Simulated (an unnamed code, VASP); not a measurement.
## ZnCl2 in two plane-wave programs

Aim: how closely do two programs agree when they are given the same cell, functional and k mesh? Of the first pair: The structure shown is the start of the unnamed-code relaxation below; VASP solves that cell, so the two are compared at the walk's first step.

Method: plane waves, with VASP 6.6.1 beside it; PBE, in the unnamed code.

## (1) Starting point

The cell holds 3 atoms: 1 Zn and 2 Cl. Cell: a = 3.881 Å, b = 3.878 Å, c = 29.121 Å, α = 90.0°, β = 90.0°, γ = 89.9°. Vacuum lies along c. The height across the vacuum is the one that the program set for its solve, not the one typed.

## (2) the unnamed code: relaxation, PBE

The unnamed code runs on its default PAW (the set named soft_2) files.

The two programs are compared at the cell with which this relaxation starts, whose forces are those of its first step.

The input, input.yaml:

```yaml
crystal:
  lattice:
    - [3.88116114, 0.0, 0.0]
    - [0.0061803, 3.87814269, 0.0]
    - [0.0, 0.0, 18.82076046]
  atoms:
    - { symbol: Zn, position: [0.00858746, 0.49800599, 0.50011409] }
    - { symbol: Cl, position: [0.0, 0.0, 0.42932621] }
    - { symbol: Cl, position: [0.50758646, 0.51474692, 0.57067379] }
  periodic: [true, true, false]
kpoints:
  mp_grid: { grid: [7, 7, 1] }
scf:
  occupations: { method: fermi_dirac, width: 0.05 }
hamiltonian:
  xc: pbe
  pseudopotentials: { kind: paw }
output:
  forces: true
  stress: true
relax:
  f_tol: 0.02
  max_steps: 50
  cell: {}
```

On the command line:

```bash
> dft run input.yaml --threads 4 --pin off --max-ram 8192MiB --backend cpu --events-out ev --progress --plain --runs-dir out
```

Numbers of over 12 decimals in the logs are rounded to 6 here.

The log of the run:

```text
Warning: crystal.periodic: the lattice vector that does not repeat stood 0.000° off the slab's normal, 18.821 Å along it as the deck builds it. The run solves the slab on a vector along the normal, 29.121 Å long, with every atom where it was (on the deck's vector they left 16.16 Å outside them, and the widest stretch free of ions among them is 1.33 Å). A fractional position that the run reports is one of the run's ce [...]
crystal.periodic: the lattice vector that does not repeat stood 0.000° off the slab's normal, 18.821 Å along it as the deck builds it. The run solves the slab on a vector along the normal, 29.121 Å long, with every atom where it was (on the deck's vector they left 16.16 Å outside them, and the widest stretch free of ions among them is 1.33 Å). A fractional position that the run reports is one of the run's cell, which [...]
Engine: dft, x86_64-unknown-linux-gnu
Pseudopotentials: kind: paw
Pseudopotential: Zn, paw, valence charge 12, recommended cutoff 420 eV (normal), Zn.paw
Pseudopotential: Cl, paw, valence charge 7, recommended cutoff 420 eV (normal), Cl.paw
Functional definition: PBE
  parameter kappa = 0.804
  parameter beta = 0.066725
  exchange = pbe_x(kappa = kappa, mu = beta*pi^2/3)
  correlation = pbe_c(beta = beta)
Crystal: 3 atoms, lattice volume = 438.314 Å³
Basis set: ecut = 420 eV, 8657 PW (Γ), exchange–correlation on 54×54×400 points (8 copies of the dense FFT grid, shifted against one another)
Bands: 17, of which v1, the nominal top of the filled ones, is band 13 counted from 1 (12 counted from 0)
Symmetry: 1 space group operations
Space group: P1 (ITA 1), of the structure as read, at distance tolerance 7.6e-5 Å
k-points: 25 of 49 (time reversal used)
Non-local potential: Zn, projectors of the file, l = 0: 2, l = 1: 2, l = 2: 3, l = 3: 1
Non-local potential: Cl, projectors of the file, l = 0: 2, l = 1: 2, l = 2: 2
PAW form: soft (Blöchl's): semilocal exchange-correlation on the pseudo side does not see the compensation charge
PAW one-centre angular grid: Zn, 590 points (default); XC on 64 Gauss nodes
PAW one-centre angular grid: Cl, 110 points (default); XC on 64 Gauss nodes
Initial density: superposition of atomic densities (neutral atoms: chi_scale 0, normalization atom), corrected by the library's trained network
Initial wavefunctions: pseudopotential atomic-orbital guess
Functional: x = pbe(κ = 0.804, μ = 0.219515), c = pbe(β = 0.066725)
SCF iter   1: F=—  HF=-5481.426519 eV  |F-HF|=—  |Δ(HF+E_count)|=         —  Δρ=2.38e-4  dr2=2.67e-4  ethr=1.77e-3  ⟨swp⟩=10.3  Hψ=3448  notcnv=0
preconditioner: auto → Resta (q_TF=auto, 1.704 Å⁻¹)  ε∞=1.6  [insulator: Δε(μ)=3.966 eV  Ē_g=11.805 eV  σ=0.050 eV  W_gap=1.00  n_scr=34 (ndim 8)  ℏωp=9.0 eV  f_vac=0.794  D(μ)=0.00/eV (n_scr^D=0)  ε∞_Penn≈1.6  vacuum switching on, ρ_ref=1.0e-2 e/Å³]
[...]
SCF iter   2: F=—  HF=-5481.455907 eV  |F-HF|=—  |Δ(HF+E_count)|=   1.54e-4  Δρ=2.05e-4  dr2=1.02e-4  ethr=2.71e-6  ⟨swp⟩=2.0  Hψ=568  notcnv=0
SCF iter   3: F=—  HF=-5481.455777 eV  |F-HF|=—  |Δ(HF+E_count)|=   1.30e-4  Δρ=5.60e-5  dr2=1.14e-5  ethr=3.91e-7  ⟨swp⟩=2.5  Hψ=763  notcnv=0
SCF iter   4: F=—  HF=-5481.455780 eV  |F-HF|=—  |Δ(HF+E_count)|=   2.67e-6  Δρ=3.21e-5  dr2=3.63e-6  ethr=4.37e-8  ⟨swp⟩=2.6  Hψ=816  notcnv=0
SCF iter   5: F=-5481.455779 eV  HF=-5481.455779 eV  |F-HF|=5.89e-9  |Δ(HF+E_count)|=   7.78e-7  Δρ=6.48e-6  dr2=1.12e-7  ethr=1.15e-9  ⟨swp⟩=4.5  Hψ=2391  notcnv=0
SCF 2 converged in 5 iterations: F = -5481.455779 eV  dr2 = 1.12e-7
  greatest PAW one-centre occupation: 0.986 electrons in one spin orbital (limit 2), on the Zn atom at site 0 (counted from 0), in its partial waves of l = 2
relax step   2: F+E_penalty+E_count = -5481.45577914 eV  Δ(F+E_penalty+E_count) = -2.719e-2 eV  max|allowed force component| = 1.081e-1 eV/Å  Δτ_max = 0.0167 Å  P = -0.924 N/m  Ω = 429.606 Å³  energy of the carried Pulay correction = +3.464e-4 eV  fix = [c, alpha, beta]  reactions: c +0.000 N/m; alpha +0.000, beta +0.000 N/m/rad  (5 SCF iters, dr2 threshold 3.00e-7 eV, accepted)
[...]
relax step   3: F+E_penalty+E_count = -5481.47807131 eV  Δ(F+E_penalty+E_count) = -2.229e-2 eV  max|allowed force component| = 8.217e-2 eV/Å  Δτ_max = 0.0307 Å  P = +0.035 N/m  Ω = 408.134 Å³  energy of the carried Pulay correction = +1.231e-3 eV  fix = [c, alpha, beta]  reactions: c +0.000 N/m; alpha +0.000, beta +0.000 N/m/rad  (6 SCF iters, dr2 threshold 3.00e-7 eV, accepted)
[...]
relax step   4: F+E_penalty+E_count = -5481.47978103 eV  Δ(F+E_penalty+E_count) = -1.710e-3 eV  max|allowed force component| = 1.069e-2 eV/Å  Δτ_max = 0.0176 Å  P = -0.005 N/m  Ω = 404.899 Å³  energy of the carried Pulay correction = +1.368e-3 eV  fix = [c, alpha, beta]  reactions: c +0.000 N/m; alpha -0.000, beta -0.000 N/m/rad  (5 SCF iters, dr2 threshold 3.00e-7 eV, accepted)
[...]
relax step   5: F+E_penalty+E_count = -5481.47846731 eV  Δ(F+E_penalty+E_count) = +1.314e-3 eV  max|allowed force component| = 1.118e-2 eV/Å  Δτ_max = 0.0000 Å  P = -0.008 N/m  Ω = 404.899 Å³  fix = [c, alpha, beta]  reactions: c +0.000 N/m; alpha -0.000, beta -0.000 N/m/rad  stress off target by 9.89e-3 N/m on what of the cell is left free  SCF on the basis re-selected at this cell (its energy is not comparable with the rows above)  (7 SCF iters)
basis re-selected at this cell: Δ(F+E_penalty+E_count) = +1.314e-3 eV, ΔP = -0.002 N/m vs the last step (what re-selecting the basis moved, of the pressure what is left beyond the Pulay correction that the steps carried, after the strain that the cell walked since its last selection, with what the two solves' SCF thresholds leave and, on support functions, any second-order correction that the steps lacked; it is no measure of the basis error at this ecutwfc). The dense FFT grid was sized anew with the basis: this SCF ran on 25×25×200 points, the steps before it on 27×27×200, so part of this shift can come from that change (see relax.cell in the input reference). [rest of the remark cut]
SCF converged after 7 iterations
Free energy (F): -5481.478467 eV
Harris-Foulkes:  -5481.478467 eV  (|F-HF|=3.82e-11)
Internal energy: -5481.478467 eV  (E = F + TS)
E sigma→0 (E₀):  -5481.478467 eV
Fermi energy:    -5.624851 eV
--- Per-component energies (eV) ---
  E_band       = -321.412350
  E_kinetic    = 451.452420
  E_local      = -29014.598065  (includes V_loc(G=0)·N_el)
  E_nonlocal   = 674.733046
  E_hartree    = 14128.438261
  E_xc         = -349.487503
  E_vxc        = -293.442279  (∫ρ·V_xc dr)
  E_paw        = -3149.884429  (= ΣΔE_a)
  E_vpaw       = -396.433895  (= ΣTr[D̂ρ^β])
  E_aug_tail   = -0.000183  (compensation charges beyond the density's cutoff)
  E_ewald      = 11777.867985
  E_smearing   = -0.000000  (= −TS)
  E_closure    = -0.000000  (closes the sum)
  Σ components = -5481.478467   (vs F -5481.478467, Δ=0.00e0)
--- Forces (eV/Å), atoms counted from 1 ---
  atom   1  Zn    -0.00050136     0.00088231     0.00012493
  atom   2  Cl     0.00011695    -0.00048761    -0.01118220
  atom   3  Cl     0.00038941    -0.00038993     0.01105682
  max |Σ_I F_I| component: 5.00e-6 eV/Å
--- 2D stress c σ (N/m, compression-positive) ---
       -0.006743      -0.002022       0.000000
       -0.002022      -0.008586       0.000000
        0.000000       0.000000      -0.000000
  P = ½ c Tr σ = -0.0077 N/m
--- Relaxed structure (4 steps of the walk, 4 accepted, 1 SCFs on fresh bases) ---
  F+E_penalty+E_count = -5481.47846731 eV   max|allowed force component| = 1.118e-2 eV/Å   (the final SCF, on the basis selected at the relaxed cell)
  cell:  # Å, volume = 404.8989 Å³
    - [3.728713, -0.000784915, 0]
    - [0.00515324, 3.728963, 0]
    - [0, 0, 29.120538]
  atoms:
    - { symbol: Zn, position: [0.00542967, 0.504159, 0.323176] }
    - { symbol: Cl, position: [0.00534823, 0.00422017, 0.276642] }
    - { symbol: Cl, position: [0.505396, 0.504374, 0.369715] }
```

The job ended after 11 s (4 threads of Intel Xeon 6975P-C (Granite Rapids), shared host; peak memory 0.76 GiB).

In the SCF lines HF is the Harris–Foulkes energy and dr2 the Hartree energy of the density residual, in eV; the loop may stop once dr2 is under the threshold and the program's other checks hold. Hψ counts applications of the Hamiltonian.

## (3) VASP: single point, PBE, start cell, pair 1

The same cell, functional, mesh and smearing now go to VASP, with its own data sets.

Lines of VASP's logs that name or quote its potential files are left out.

The input, INCAR:

```
SYSTEM = ZnCl2
PREC = Accurate
ENCUT = 400
EDIFF = 1E-06
NELM = 120
ISMEAR = -1
SIGMA = 0.05
LREAL = .FALSE.
ALGO = Normal
GGA = PE
NBANDS = 19
LORBIT = 11
LWAVE = .FALSE.
LCHARG = .FALSE.
ISIF = 2
LDIPOL = .TRUE.
IDIPOL = 3
DIPOL = 0.5 0.5 0.323
LVHAR = .TRUE.
LASPH = .TRUE.
GGA_COMPAT = .FALSE.
EFERMI = MIDGAP
NELMDL = -8
KPAR = 2
```

The input, POSCAR:

```
ZnCl2
1.0
    3.8811610000      0.0000000000      0.0000000000
    0.0061800000      3.8781430000      0.0000000000
    0.0000000000      0.0000000000     29.1205380000
Zn Cl
1 2
Direct
    0.0085874623      0.4980058755      0.3232264115
    0.0000000000      0.0000000000      0.2774758488
    0.5075864836      0.5147468776      0.3688295525
```

The input, KPOINTS:

```
Automatic mesh
0
Gamma
7 7 1
0 0 0
```

Potentials, in the order of the species: Zn and Cl (PBE family, release 64).

On the command line:

```bash
> mpirun -np 2 vasp_std
```

The log of the run:

```text
[banner, memory and clock lines left out]
running    2 mpi-ranks, on    1 nodes
 distrk:  each k-point on    1 cores,    2 groups
 distr:  one band on    1 cores,    1 groups

 POSCAR found type information on POSCAR ZnCl
 POSCAR found :  2 types and       3 ions
 LDA part: xc-table for (Slater+PW92), standard interpolation
 POSCAR, INCAR and KPOINTS ok, starting setup
 FFT: planning ... GRIDC
 FFT: planning ... GRID_SOFT
 FFT: planning ... GRID
 WAVECAR not read
 entering main loop
       N       E                     dE             d eps       ncg     rms          rms(c)
DAV:   1     0.173183359580E+03    0.17318E+03   -0.77659E+03  1022   0.781E+02
DAV:   2     0.215878233768E+02   -0.15160E+03   -0.14759E+03  1319   0.195E+02
DAV:   3    -0.781864830815E+01   -0.29406E+02   -0.29322E+02  1092   0.845E+01
DAV:   4    -0.878128334024E+01   -0.96264E+00   -0.96170E+00  1225   0.195E+01
DAV:   5    -0.879400073404E+01   -0.12717E-01   -0.12716E-01  1289   0.224E+00
DAV:   6    -0.879435709908E+01   -0.35637E-03   -0.35636E-03  1322   0.359E-01
DAV:   7    -0.879437551445E+01   -0.18415E-04   -0.18415E-04  1426   0.727E-02
DAV:   8    -0.879437609349E+01   -0.57904E-06   -0.57906E-06  1274   0.100E-02    0.610E+00
DAV:   9    -0.819231381934E+01    0.60206E+00   -0.10885E+00  1434   0.417E+01    0.485E+00
DAV:  10    -0.816825621398E+01    0.24058E-01   -0.98871E-01  1278   0.687E+00    0.218E+00
DAV:  11    -0.816036658637E+01    0.78896E-02   -0.11847E-01  1237   0.512E+00    0.445E-01
DAV:  12    -0.815988533321E+01    0.48125E-03   -0.15913E-02  1348   0.311E+00    0.221E-01
DAV:  13    -0.816032361502E+01   -0.43828E-03   -0.22929E-03  1119   0.509E-01    0.831E-02
DAV:  14    -0.816086106489E+01   -0.53745E-03   -0.50892E-04  1193   0.468E-01    0.329E-02
DAV:  15    -0.816100092147E+01   -0.13986E-03   -0.23834E-04  1292   0.258E-01    0.209E-02
DAV:  16    -0.816110217807E+01   -0.10126E-03   -0.36380E-05  1172   0.457E-02    0.106E-02
DAV:  17    -0.816128672885E+01   -0.18455E-03   -0.46470E-05  1152   0.500E-02    0.577E-03
DAV:  18    -0.816134575836E+01   -0.59030E-04   -0.14079E-05  1297   0.587E-02    0.914E-03
DAV:  19    -0.816137970498E+01   -0.33947E-04   -0.78246E-06  1217   0.509E-02    0.658E-03
DAV:  20    -0.816141201325E+01   -0.32308E-04   -0.67688E-06  1214   0.113E-02    0.330E-03
DAV:  21    -0.816141601181E+01   -0.39986E-05   -0.71831E-07  1128   0.169E-02    0.265E-03
DAV:  22    -0.816141945756E+01   -0.34458E-05   -0.31172E-07   980   0.351E-03    0.104E-03
DAV:  23    -0.816141978725E+01   -0.32968E-06   -0.27031E-08  1144   0.116E-03
   1 F= -.81614198E+01 E0= -.81614198E+01  d E =-.427577E-18
```

(Continued in part 2 of 2.)

[Lines on the potential files, build, host, timing and source positions are cut from VASP's logs without a mark.]

[Logs are printed without paths, hosts, clocks, repeated set-up lines and the standing remarks that a program may print on its own settings, such as how far it seeks lower states.]

[Hosts, paths, dates, database ids (printed as entryN), source tags and the programs' standing remarks are cut or masked in the printed files.]

[VASP runs that did not converge can be left out without a line of their own.]
